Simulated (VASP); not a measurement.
# Ba3MoO6 (Fm-3m) in VASP: single point with r2SCAN

Aim: the single point of Ba3MoO6 with r2SCAN.

Program: VASP 6.6.1. These are calculated values, not measurements. Logs are shortened: lines on timing, memory, paths and dates and some standing lists are left out, and cuts for length are marked.

### 1 The cell of the first run

Symmetry: Fm-3m, No. 225, cubic system. The conventional cell has a = 8.978 Å, b = 8.978 Å, c = 8.978 Å, α = 90.00°, β = 90.00°, γ = 90.00°. Ba (site symmetry -43m) has 12 O at 3.19 Å and 4 Mo at 3.89 Å and 4 Ba at 3.89 Å within 4.2 Å. Ba (site symmetry m-3m) has 6 O at 2.54 Å within 3.3 Å. Within 2.6 Å of Mo (site symmetry m-3m) lie 6 O at 1.95 Å. Within 2.6 Å of O (site symmetry 4mm) lie 1 Mo at 1.95 Å and 1 Ba at 2.54 Å.

### 2 Single point, r2SCAN

The input, POSCAR:

```
Ba3MoO6
1.0
    0.0000000000      4.4889251700      4.4889251700
    4.4889251700      0.0000000000      4.4889251700
    4.4889251700      4.4889251700      0.0000000000
Ba Mo O
3 1 6
Direct
    0.2499999994      0.2499999994      0.2499999994
    0.7499999994      0.7499999994      0.7499999994
    0.5000000000      0.5000000000      0.5000000000
    0.0000000000      0.0000000000      0.0000000000
    0.7827369998      0.2172630002      0.2172630002
    0.2172630002      0.7827369998      0.7827369998
    0.2172630002      0.7827369998      0.2172630002
    0.7827369998      0.2172630002      0.7827369998
    0.2172630002      0.2172630002      0.7827369998
    0.7827369998      0.7827369998      0.2172630002
```

The input, INCAR.step1:

```
PREC = Accurate ; ENCUT = 520
ISMEAR = 0 ; SIGMA = 0.01
LREAL = False ; LASPH = True
NELM = 60 ; NBANDS = 51
GGA = PE ; ALGO = Normal
EDIFF = 1E-4 ; LWAVE = True
LCHARG = False
```

The input, INCAR.step2:

```
PREC = Accurate ; ENCUT = 520
EDIFF = 1E-7 ; ISMEAR = 0
SIGMA = 0.01 ; LREAL = False
LASPH = True ; NELM = 60
ALGO = Normal ; ISIF = 2
LWAVE = False ; LCHARG = False
METAGGA = R2SCAN ; LMIXTAU = True
NBANDS = 51 ; ISTART = 1
```

The input, KPOINTS:

```
regular mesh
0
Gamma
  4 4 4
```

Potentials or basis: VASP PAW PBE potentials, release 64 (Ba_sv, Mo_sv, O).

The run is started by

```bash
$ cat potpaw_PBE.64/Ba_sv/POTCAR potpaw_PBE.64/Mo_sv/POTCAR potpaw_PBE.64/O/POTCAR > POTCAR
$ cp INCAR.step1 INCAR
$ mpirun -np 1 vasp_std > vasp.out
$ cp INCAR.step2 INCAR
$ mpirun -np 1 vasp_std > vasp.out
```

OUTCAR:

```text
PREC = Accurate
   ENCUT = 520
   EDIFF = 1E-7
   ISMEAR = 0
   LREAL = False
   LASPH = True
   NELM = 60
   ISIF = 2
   METAGGA = R2SCAN
   ISTART = 1

 ion  position               nearest neighbor table
   1  0.250  0.250  0.250-   5 3.19   7 3.19   9 3.19   8 3.19   8 3.19   6 3.19   6 3.19  10 3.19
                            10 3.19   7 3.19   5 3.19   9 3.19   4 3.89   3 3.89   3 3.89   3 3.89
   2  0.750  0.750  0.750-  10 3.19   8 3.19   6 3.19   5 3.19   7 3.19   9 3.19   5 3.19   7 3.19
                             9 3.19   6 3.19   8 3.19  10 3.19   3 3.89   4 3.89   4 3.89   4 3.89
   3  0.500  0.500  0.500-   5 2.54   6 2.54   7 2.54   8 2.54   9 2.54  10 2.54   2 3.89   1 3.89
                             1 3.89   1 3.89   2 3.89   2 3.89   2 3.89   1 3.89
   4  0.000  0.000  0.000-   5 1.95   6 1.95   7 1.95   8 1.95   9 1.95  10 1.95   1 3.89   2 3.89
                             2 3.89   2 3.89   1 3.89   1 3.89   1 3.89   2 3.89
   5  0.783  0.217  0.217-   4 1.95   3 2.54   1 3.19   2 3.19   2 3.19   1 3.19
   6  0.217  0.783  0.783-   4 1.95   3 2.54   2 3.19   1 3.19   1 3.19   2 3.19
   7  0.217  0.783  0.217-   4 1.95   3 2.54   1 3.19   2 3.19   2 3.19   1 3.19
   8  0.783  0.217  0.783-   4 1.95   3 2.54   2 3.19   1 3.19   1 3.19   2 3.19
   9  0.217  0.217  0.783-   4 1.95   3 2.54   1 3.19   2 3.19   2 3.19   1 3.19
  10  0.783  0.783  0.217-   4 1.95   3 2.54   2 3.19   1 3.19   1 3.19   2 3.19

  LATTYP: Found a face centered cubic cell.
 ALAT       =     8.9778503400

  Lattice vectors:

 A1 = (   0.0000000000,   4.4889251700,   4.4889251700)
 A2 = (   4.4889251700,   0.0000000000,   4.4889251700)
 A3 = (   4.4889251700,   4.4889251700,   0.0000000000)

Analysis of symmetry for initial positions (statically):
=====================================================================
 Subroutine PRICEL returns:
 Original cell was already a primitive cell.

 Routine SETGRP: Setting up the symmetry group for a
 face centered cubic supercell.

 Subroutine GETGRP returns: Found 48 space group operations
 (whereof 48 operations were pure point group operations)
 out of a pool of 48 trial point group operations.

The static configuration has the point symmetry O_h .

Analysis of symmetry for dynamics (positions and initial velocities):
=====================================================================
 Subroutine PRICEL returns:
 Original cell was already a primitive cell.

 Routine SETGRP: Setting up the symmetry group for a
 face centered cubic supercell.

 Subroutine GETGRP returns: Found 48 space group operations
 (whereof 48 operations were pure point group operations)
 out of a pool of 48 trial point group operations.

The dynamic configuration has the point symmetry O_h .

 Subroutine INISYM returns: Found 48 space group operations
 (whereof 48 operations are pure point group operations),
 and found     1 'primitive' translations

----------------------------------------------------------------------------------------

                                     Primitive cell

  volume of cell :     180.9077

  direct lattice vectors                    reciprocal lattice vectors
     0.000000000  4.488925170  4.488925170    -0.111385238  0.111385238  0.111385238
     4.488925170  0.000000000  4.488925170     0.111385238 -0.111385238  0.111385238
     4.488925170  4.488925170  0.000000000     0.111385238  0.111385238 -0.111385238

  length of vectors
     6.348298856  6.348298856  6.348298856     0.192924892  0.192924892  0.192924892

  position of ions in fractional coordinates (direct lattice)
     0.249999999  0.249999999  0.249999999
     0.749999999  0.749999999  0.749999999
     0.500000000  0.500000000  0.500000000
     0.000000000  0.000000000  0.000000000
     0.782737000  0.217263000  0.217263000
     0.217263000  0.782737000  0.782737000
     0.217263000  0.782737000  0.217263000
     0.782737000  0.217263000  0.782737000
     0.217263000  0.217263000  0.782737000
     0.782737000  0.782737000  0.217263000

  ion indices of the primitive-cell ions
   primitive index   ion index
                 1           1
                 2           2
                 3           3
                 4           4
                 5           5
                 6           6
                 7           7
                 8           8
                 9           9
                10          10

----------------------------------------------------------------------------------------

 KPOINTS: regular mesh

Automatic generation of k-mesh.
 Grid dimensions read from file:
 generate k-points for:    4    4    4

 Generating k-lattice:

  Cartesian coordinates                     Fractional coordinates (reciprocal lattice)
    -0.027846310  0.027846310  0.027846310     0.250000000  0.000000000  0.000000000
     0.027846310 -0.027846310  0.027846310     0.000000000  0.250000000  0.000000000
     0.027846310  0.027846310 -0.027846310     0.000000000  0.000000000  0.250000000

  Length of vectors
     0.048231223  0.048231223  0.048231223

  Shift w.r.t. Gamma in fractional coordinates (k-lattice)
     0.000000000  0.000000000  0.000000000

 Subroutine IBZKPT returns following result:
 ===========================================

 Found      8 irreducible k-points:

 Following reciprocal coordinates:
            Coordinates               Weight
  0.000000  0.000000  0.000000      1.000000
  0.250000  0.000000  0.000000      8.000000
  0.500000  0.000000  0.000000      4.000000
  0.250000  0.250000  0.000000      6.000000
  0.500000  0.250000  0.000000     24.000000
 -0.250000  0.250000  0.000000     12.000000
  0.500000  0.500000  0.000000      3.000000
 -0.250000  0.500000  0.250000      6.000000
   k-points           NKPTS =      8   k-points in BZ     NKDIM =      8   number of bands    NBANDS=     51
   number of dos      NEDOS =    301   number of ions     NIONS =     10
   total plane-waves  NPLWV = 110592
   dimension x,y,z NGX =    48 NGY =   48 NGZ =   48
   dimension x,y,z NGXF=    96 NGYF=   96 NGZF=   96
   ions per type =               3   1   6
   NGX,Y,Z   is equivalent  to a cutoff of  12.57, 12.57, 12.57 a.u.
   NGXF,Y,Z  is equivalent  to a cutoff of  25.14, 25.14, 25.14 a.u.
 SYSTEM =  unknown system
   PREC   = accura    normal or accurate (medium, high low for compatibility)
   ISTART =      1    job   : 0-new  1-cont  2-samecut
   ICHARG =      0    charge: 1-file 2-atom 10-const
   ISPIN  =      1    spin polarized calculation?
   LNONCOLLINEAR =      F non collinear calculations
   LSORBIT =      F    spin-orbit coupling
   LASPH  =      T    aspherical Exc in radial PAW
   ENCUT  =  520.0 eV  38.22 Ry    6.18 a.u.  11.80 11.80 11.80*2*pi/ulx,y,z
   NELM   =     60;   NELMIN=  2; NELMDL=  0     # of ELM steps
   EDIFF  = 0.1E-06   stopping-criterion for ELM
   LREAL  =      F    real-space projection
   EDIFFG = 0.1E-05   stopping-criterion for IOM
   NSW    =      0    number of steps for IOM
   IBRION =     -1    ionic relax: 0-MD 1-quasi-New 2-CG
   NFREE  =      0    steps in history (QN), initial steepest desc. (CG)
   ISIF   =      2    stress and relaxation
   ISYM   =      2    0-nonsym 1-usesym 2-fastsym
   POTIM  = 0.5000    time-step for ionic-motion
   TEBEG  =    0.0;   TEEND  =   0.0 temperature during run
   PSTRESS=    0.0 pullay stress
   NELECT =      80.0000    total number of electrons
   NUPDOWN=      -1.0000    fix difference up-down
   EMIN   =  10.00;   EMAX   =-10.00  energy-range for DOS
   EFERMI =   0.00;   METHOD = LEGACY
   ISMEAR =     0;   SIGMA  =   0.01  broadening in eV -4-tet -1-fermi 0-gaus
   EFERMI_NEDOS =   21; number of points for ismear=-14 and -15
   IALGO  =     38    algorithm
   IMIX   =      4    mixing-type and parameters
     AMIX     =   0.40;   BMIX     =  1.00
     AMIX_MAG =   1.60;   BMIX_MAG =  1.00
  volume/ion in A,a.u.               =      18.09       122.08
  Fermi-wavevector in a.u.,A,eV,Ry     =   1.247247  2.356955 21.165564  1.555625
  Thomas-Fermi vector in A             =   2.381388
   LORBIT       =      0    0 simple, 1 ext, 2 COOP (PROOUT), +10 PAW based schemes
   METAGGA = R2SCAN    functional components
   LHFCALC =     F    Hartree Fock is set to
   AEXX    =    0.0000 exact exchange contribution
   IVDW    =     0    specifies the selected vdW correction
   LEPSILON=     F    determine dielectric tensor
   LRPA    =     F    only Hartree local field effects (RPA)
 non-spin polarized calculation
 Gauss-broadening in eV      SIGMA  =   0.01
  energy-cutoff  :      520.00
  volume of cell :      180.91
 maximum number of plane-waves:      4909
   NGX = 23   NGY = 23   NGZ = 23

 number of electron      80.0000018 magnetization

 Free energy of the ion-electron system (eV)
  ---------------------------------------------------
  ext. energy  EPLUGINS =         0.00000000
  ---------------------------------------------------
  free energy    TOTEN  =      -167.96440189 eV

  energy without entropy =     -167.96440189  energy(sigma->0) =     -167.96440189

 E-fermi :   2.0163     XC(G=0): -10.3271

 val. band max:        1.8271921709   @ k =   0.0000   0.0000   0.0000
 cond. band min:       4.1141559648   @ k =   0.5000   0.5000   0.0000
 fundamental gap:      2.2869637939
 Fermi energy:         2.0162835499

 k-point     1 :       0.0000    0.0000    0.0000
  band No.  band energies     occupation
      1     -61.7024      2.00000
      2     -34.9963      2.00000
      3     -34.9963      2.00000
      4     -34.9963      2.00000
      5     -25.5416      2.00000
      6     -25.4911      2.00000
[... 43 lines left out ...]
     50       7.9468      0.00000
     51       7.9468      0.00000
[... 376 lines left out ...]
     50       8.3722      0.00000
     51       8.5484      0.00000

------------------------ aborting loop because EDIFF is reached ----------------------------------------

  FORCE on cell =-STRESS in cart. coord.  units (eV):
  Direction    XX          YY          ZZ          XY          YZ          ZX
  --------------------------------------------------------------------------------------
  -------------------------------------------------------------------------------------
  Total       -4.7584331     -4.7584331     -4.7584331      0.0000000      0.0000000     -0.0000000
  in kB      -42.1422247    -42.1422247    -42.1422247      0.0000000      0.0000000     -0.0000000
  external PRESSURE =     -42.1422247 kB  Pullay stress =       0.0000000 kB

 VOLUME and BASIS-vectors are now :
 -----------------------------------------------------------------------------
  energy-cutoff  :      520.00
  volume of cell :      180.91
      direct lattice vectors                 reciprocal lattice vectors
     0.000000000  4.488925170  4.488925170    -0.111385238  0.111385238  0.111385238
     4.488925170  0.000000000  4.488925170     0.111385238 -0.111385238  0.111385238
     4.488925170  4.488925170  0.000000000     0.111385238  0.111385238 -0.111385238

 POSITION                                       TOTAL-FORCE (eV/Angst)
 -----------------------------------------------------------------------------------
      2.24446      2.24446      2.24446        -0.000000      0.000000      0.000000
      6.73339      6.73339      6.73339         0.000000      0.000000      0.000000
      4.48893      4.48893      4.48893        -0.000000      0.000000      0.000000
      0.00000      0.00000      0.00000        -0.000000      0.000000      0.000000
      1.95055      4.48893      4.48893        -0.752170      0.000000      0.000000
      7.02730      4.48893      4.48893         0.752170      0.000000      0.000000
      4.48893      1.95055      4.48893         0.000000     -0.752170      0.000000
      4.48893      7.02730      4.48893         0.000000      0.752170      0.000000
      4.48893      4.48893      1.95055         0.000000      0.000000     -0.752170
      4.48893      4.48893      7.02730         0.000000      0.000000      0.752170
 -----------------------------------------------------------------------------------
    total drift:                                0.000004      0.000004      0.000004

  FREE ENERGIE OF THE ION-ELECTRON SYSTEM (eV)
  ---------------------------------------------------
  free  energy   TOTEN  =      -167.9644018921 eV

  energy  without entropy=     -167.9644018921  energy(sigma->0) =     -167.96440189
```

Wall time 13 min (1 thread of AMD EPYC 7R13, shared host); peak memory 0.37 GiB.

What came out:

```yaml
Free_energy: -167.9644 eV
Pressure: -4.2 GPa
Largest_force: 0.752 eV/Å
Band_gap_on_the_k_mesh: 2.29 eV (least direct gap 2.34 eV)
```

Forces on the atoms (eV/Å):
```
Ba   0.000  0.000  0.000
Ba   0.000  0.000  0.000
Ba   0.000  0.000  0.000
Mo   0.000  0.000  0.000
O   -0.752  0.000  0.000
O    0.752  0.000  0.000
O    0.000 -0.752  0.000
O    0.000  0.752  0.000
O    0.000  0.000 -0.752
O    0.000  0.000  0.752
```

Levels at points of the mesh, in eV from the valence-band top:
| k point | band 38 | band 39 | band 40 | band 41 | band 42 | band 43 |
| --- | --- | --- | --- | --- | --- | --- |
| (0.00, 0.00, 0.00) | 0.00 | 0.00 | 0.00 | 2.66 | 2.66 | 2.66 |
| (0.50, 0.00, 0.00) | -0.27 | -0.27 | -0.20 | 2.99 | 3.04 | 3.04 |
| (0.50, 0.50, 0.00) | -0.23 | -0.23 | -0.06 | 2.29 | 3.32 | 3.32 |

Caveat: the cell stands under tension; the PAW data sets were made with another functional, which shifts forces and pressure a little; spin-orbit coupling is left out, which moves the levels of the heavy elements. A k mesh can miss the band edges.
